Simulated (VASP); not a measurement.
# EuSbO3 (Pm-3m) in VASP: further runs, part 2 of 2

VASP 6.6.1. The steps go on from the part before.

### 3 Single point, LDA+U, collinear spin, typed start

The input, INCAR:

```
SYSTEM = EuSbO3
PREC     = Accurate       ! precision mode
ENCUT    = 520            ! plane-wave cutoff, eV
EDIFF    = 1E-6           ! SCF threshold, eV
ISMEAR   = -1             ! smearing method
SIGMA    = 0.05           ! smearing width, eV
LREAL    = .False.        ! projectors in reciprocal space
LASPH    = .True.         ! aspherical terms in the spheres
NELM     = 150            ! most SCF steps
ALGO     = Normal         ! electronic algorithm
ISIF     = 2              ! what is computed and relaxed
LWAVE    = .False.        ! write WAVECAR
LCHARG   = .False.        ! write CHGCAR
ISPIN    = 2              ! spin polarisation
MAGMOM   = 9.1 0 0 0 0    ! initial moments
LORBIT   = 11             ! projections on sites
LMAXMIX  = 6              ! l up to which the mixer works
LDAU     = .True.         ! DFT+U
LDAUTYPE = 2            
LDAUL    = 3 -1 -1        ! shell
LDAUU    = 4 0 0          ! U, eV
LDAUJ    = 0 0 0        
LDAUPRINT= 1            
GGA      = CA             ! functional
NBANDS   = 32             ! bands
```

The input, KPOINTS:

```
Automatic mesh
0
Gamma
  6 6 6
  0 0 0
```

The input, POSCAR:

```
EuSbO3
1.0
    4.2186650000      0.0000000000      0.0000000000
    0.0000000000      4.2186650000      0.0000000000
    0.0000000000      0.0000000000      4.2186650000
Eu Sb O
1 1 3
Direct
    0.0000000000      0.0000000000      0.0000000000
    0.5000000000      0.5000000000      0.5000000000
    0.5000000000      0.5000000000      0.0000000000
    0.5000000000      0.0000000000      0.5000000000
    0.0000000000      0.5000000000      0.5000000000
```

Potentials or basis: VASP PAW PBE potentials, release 64 (Eu, Sb, O).

Started as:

```bash
cat potpaw_PBE.64/Eu/POTCAR potpaw_PBE.64/Sb/POTCAR potpaw_PBE.64/O/POTCAR > POTCAR
mpirun -np 1 vasp_std > vasp.out
```

Run time: 36 s. Hardware: 1 thread of Intel Xeon 6975P-C (Granite Rapids), shared host; peak memory 0.22 GiB.

Results (log left out):

```
Free energy                                           : -42.7066 eV
Pressure                                              : -8.4 GPa
Band gap on the k mesh                                : none (metal or under the smearing width)
Net moment                                            : 6.95 μB per cell
Site moments                                          : Eu +6.75; Sb -0.01; O -0.02 μB
Valence electrons inside the program's atomic spheres : Eu 14.72; Sb 2.25; O 4.95
```

Levels at points of the mesh, in eV from the Fermi level:
Spin up:
```csv
k point,band 20,band 21,band 22,band 23,band 24,band 25,band 26,band 27
"(0.00, 0.00, 0.00)",-0.69,-0.69,-0.63,-0.63,-0.63,1.64,1.64,1.72
"(0.50, 0.00, 0.00)",-0.74,-0.74,-0.67,-0.67,-0.20,2.93,3.16,3.71
"(0.50, 0.50, 0.00)",-0.74,-0.74,-0.73,-0.72,1.90,3.48,3.50,3.50
"(0.50, 0.50, 0.50)",-0.71,-0.65,-0.65,-0.65,1.23,1.23,1.23,3.77
```
Spin down:
| k point | band 12 | band 13 | band 14 | band 15 | band 16 | band 17 | band 18 | band 19 | band 20 | band 21 |
| --- | --- | --- | --- | --- | --- | --- | --- | --- | --- | --- |
| (0.00, 0.00, 0.00) | -3.67 | -3.67 | -3.67 | -3.51 | -3.51 | -3.51 | 2.14 | 2.23 | 2.23 | 4.07 |
| (0.50, 0.00, 0.00) | -4.26 | -3.95 | -3.95 | -3.83 | -3.83 | -0.23 | 3.39 | 3.76 | 4.56 | 5.07 |
| (0.50, 0.50, 0.00) | -4.33 | -4.31 | -4.31 | -4.16 | -2.79 | 1.88 | 3.46 | 3.46 | 4.25 | 4.55 |
| (0.50, 0.50, 0.50) | -4.15 | -4.15 | -2.73 | -2.73 | -2.73 | 1.46 | 1.46 | 1.46 | 3.74 | 5.29 |

Eigenvalues of the final occupation matrices:
```csv
site,spin,trace,eigenvalues
site 1 f,1,6.85,0.97 0.98 0.98 0.98 0.98 0.98 0.98
site 1 f,2,0.01,0.00 0.00 0.00 0.00 0.00 0.00 0.00
```

Caveat: the PAW data sets were made with another functional, which shifts forces and pressure a little; spin-orbit coupling is left out, which moves the levels of the heavy elements; a cell with one magnetic atom can't hold antiferromagnetic order, which such compounds often take.

### 4 Single point, LDA+U, collinear spin, typed start

The input, INCAR:

```
SYSTEM = EuSbO3
ALGO     = Normal         ! electronic algorithm
EDIFF    = 1E-6           ! SCF threshold, eV
ENCUT    = 520            ! plane-wave cutoff, eV
GGA      = CA             ! functional
ISIF     = 2              ! what is computed and relaxed
ISMEAR   = -1             ! smearing method
ISPIN    = 2              ! spin polarisation
LASPH    = .TRUE.         ! aspherical terms in the spheres
LCHARG   = .TRUE.         ! write CHGCAR
LDAU     = .TRUE.         ! DFT+U
LDAUJ    = 0 0 0        
LDAUL    = 3 -1 -1        ! shell
LDAUPRINT= 1            
LDAUTYPE = 2            
LDAUU    = 6 0 0          ! U, eV
LELF     = .TRUE.         ! ELF
LMAXMIX  = 6              ! l up to which the mixer works
LORBIT   = 11             ! projections on sites
LREAL    = .FALSE.        ! projectors in reciprocal space
LVHAR    = .TRUE.       
LWAVE    = .FALSE.        ! write WAVECAR
MAGMOM   = 9.1 0 0 0 0    ! initial moments
NBANDS   = 32             ! bands
NELM     = 150            ! most SCF steps
PREC     = Accurate       ! precision mode
SIGMA    = 0.05           ! smearing width, eV
```

The input, KPOINTS:

```
k-points
0
G
  6 6 6
  0 0 0
```

POSCAR is that of step 3.

Started as:

```bash
cat potpaw_PBE.64/Eu/POTCAR potpaw_PBE.64/Sb/POTCAR potpaw_PBE.64/O/POTCAR > POTCAR
mpirun -np 1 vasp_std > vasp.out
```

Run time: 38 s. Hardware: 1 thread of Intel Xeon 6975P-C (Granite Rapids), shared host; peak memory 0.23 GiB.

Results (log left out):

```
Free energy                                           : -42.5602 eV
Pressure                                              : -8.3 GPa
Band gap on the k mesh                                : none (metal or under the smearing width)
Net moment                                            : 6.97 μB per cell
Site moments                                          : Eu +6.77; Sb -0.01; O -0.02 μB
Valence electrons inside the program's atomic spheres : Eu 14.74; Sb 2.25; O 4.95
```

Levels at points of the mesh, in eV from the Fermi level:
Spin up:
| k point | band 19 | band 20 | band 21 | band 22 | band 23 | band 24 | band 25 | band 26 | band 27 | band 28 |
| --- | --- | --- | --- | --- | --- | --- | --- | --- | --- | --- |
| (0.00, 0.00, 0.00) | -1.43 | -1.43 | -1.43 | -1.34 | -1.34 | -1.34 | 1.69 | 1.69 | 1.76 | 3.39 |
| (0.50, 0.00, 0.00) | -1.50 | -1.48 | -1.48 | -1.40 | -1.40 | -0.20 | 2.97 | 3.21 | 3.76 | 4.68 |
| (0.50, 0.50, 0.00) | -1.51 | -1.48 | -1.48 | -1.47 | -1.47 | 1.91 | 3.50 | 3.50 | 3.53 | 3.87 |
| (0.50, 0.50, 0.50) | -1.51 | -1.46 | -1.35 | -1.35 | -1.35 | 1.25 | 1.25 | 1.25 | 3.77 | 4.77 |
Spin down:
| k point | band 14 | band 15 | band 16 | band 17 | band 18 | band 19 |
| --- | --- | --- | --- | --- | --- | --- |
| (0.00, 0.00, 0.00) | -3.65 | -3.50 | -3.50 | -3.50 | 2.17 | 2.27 |
| (0.50, 0.00, 0.00) | -3.94 | -3.82 | -3.82 | -0.22 | 3.42 | 3.80 |
| (0.50, 0.50, 0.00) | -4.30 | -4.15 | -2.78 | 1.88 | 3.47 | 3.47 |
| (0.50, 0.50, 0.50) | -2.72 | -2.72 | -2.72 | 1.47 | 1.47 | 1.47 |

Eigenvalues of the final occupation matrices:
| site | spin | trace | eigenvalues |
| --- | --- | --- | --- |
| site 1 f | 1 | 6.87 | 0.98 0.98 0.98 0.98 0.98 0.98 0.98 |
| site 1 f | 2 | 0.01 | 0.00 0.00 0.00 0.00 0.00 0.00 0.00 |

Caveat: the PAW data sets were made with another functional, which shifts forces and pressure a little; spin-orbit coupling is left out, which moves the levels of the heavy elements; a cell with one magnetic atom can't hold antiferromagnetic order, which such compounds often take. The state reached can hang on the start; a lower one may exist.

### 5 Single point, LDA+U, collinear spin, typed start

The input, INCAR:

```
SYSTEM = EuSbO3
  PREC = Accurate
  ENCUT = 520
  EDIFF = 1E-6
  ISMEAR = -1
  SIGMA = 0.05
  LREAL = .False.
  LASPH = .True.
  NELM = 150
  ALGO = Normal
  ISIF = 2
  LWAVE = .False.
  LCHARG = .True.
  ISPIN = 2
  MAGMOM = 9.1 0 0 0 0
  LORBIT = 11
  LMAXMIX = 6
  LDAU = .True.
  LDAUTYPE = 2
  LDAUL = 3 -1 -1
  LDAUU = 8 0 0
  LDAUJ = 0 0 0
  LDAUPRINT = 1
  GGA = CA
  LELF = .True.
  LVHAR = .True.
  NBANDS = 32
```

The input, KPOINTS:

```
Automatic mesh
0
Gamma
  6 6 6
  0 0 0
```

POSCAR is that of step 4.

Started as:

```bash
cat potpaw_PBE.64/Eu/POTCAR potpaw_PBE.64/Sb/POTCAR potpaw_PBE.64/O/POTCAR > POTCAR
mpirun -np 1 vasp_std > vasp.out
```

Run time: 36 s. Hardware: 1 thread of Intel Xeon 6975P-C (Granite Rapids), shared host; peak memory 0.22 GiB.

Results (log left out):

```yaml
Free_energy: -42.4287 eV
Pressure: -8.3 GPa
Band_gap_on_the_k_mesh: none (metal or under the smearing width)
Net_moment: 6.97 μB per cell
Site_moments: Eu +6.78; Sb -0.01; O -0.02 μB
Valence_electrons_inside_the_program's_atomic_spheres: Eu 14.75; Sb 2.25; O 4.95
```

Levels at points of the mesh, in eV from the Fermi level:
Spin up:
```csv
k point,band 21,band 22,band 23,band 24,band 25,band 26
"(0.00, 0.00, 0.00)",-2.22,-2.09,-2.09,-2.09,1.71,1.71
"(0.50, 0.00, 0.00)",-2.29,-2.17,-2.17,-0.20,2.99,3.23
"(0.50, 0.50, 0.00)",-2.28,-2.28,-2.28,1.91,3.50,3.50
"(0.50, 0.50, 0.50)",-2.03,-2.03,-2.03,1.27,1.27,1.27
```
Spin down:
```tsv
k point	band 13	band 14	band 15	band 16	band 17	band 18	band 19	band 20
(0.00, 0.00, 0.00)	-3.64	-3.64	-3.49	-3.49	-3.49	2.19	2.29	2.29
(0.50, 0.00, 0.00)	-3.93	-3.93	-3.81	-3.81	-0.22	3.44	3.82	4.63
(0.50, 0.50, 0.00)	-4.29	-4.29	-4.15	-2.77	1.89	3.48	3.48	4.32
(0.50, 0.50, 0.50)	-4.13	-2.71	-2.71	-2.71	1.48	1.48	1.48	3.75
```

Eigenvalues of the final occupation matrices:
```
    site  spin  trace                         eigenvalues
site 1 f     1   6.88  0.98 0.98 0.98 0.98 0.99 0.99 0.99
site 1 f     2   0.01  0.00 0.00 0.00 0.00 0.00 0.00 0.00
```

Caveat: the PAW data sets were made with another functional, which shifts forces and pressure a little; spin-orbit coupling is left out, which moves the levels of the heavy elements; a cell with one magnetic atom can't hold antiferromagnetic order, which such compounds often take. The state reached can hang on the start; a lower one may exist.

### 6 Overview

```csv
U,gap on the mesh (eV),pressure (GPa),moment (μB)
Eu f U = 2.0 eV,none,-8.2,6.90
Eu f U = 4.0 eV,none,-8.4,6.95
Eu f U = 6.0 eV,none,-8.3,6.97
Eu f U = 8.0 eV,none,-8.3,6.97
```

Alike in all rows: task single point; level LDA+U; potentials or basis VASP PAW PBE potentials, release 64 (Eu, Sb, O); spin collinear, typed start; cell as given; k mesh 6 × 6 × 6; cutoff (eV) 520; smearing fermi-dirac 0.05 eV.

Every run on the cell as given and a fine mesh finds a metal.

Caveats: the PAW data sets were made with another functional, which shifts forces and pressure a little; spin-orbit coupling is left out, which moves the levels of the heavy elements; a cell with one magnetic atom can't hold antiferromagnetic order, which such compounds often take.

Absolute energies hang on the potentials; compare differences alone.
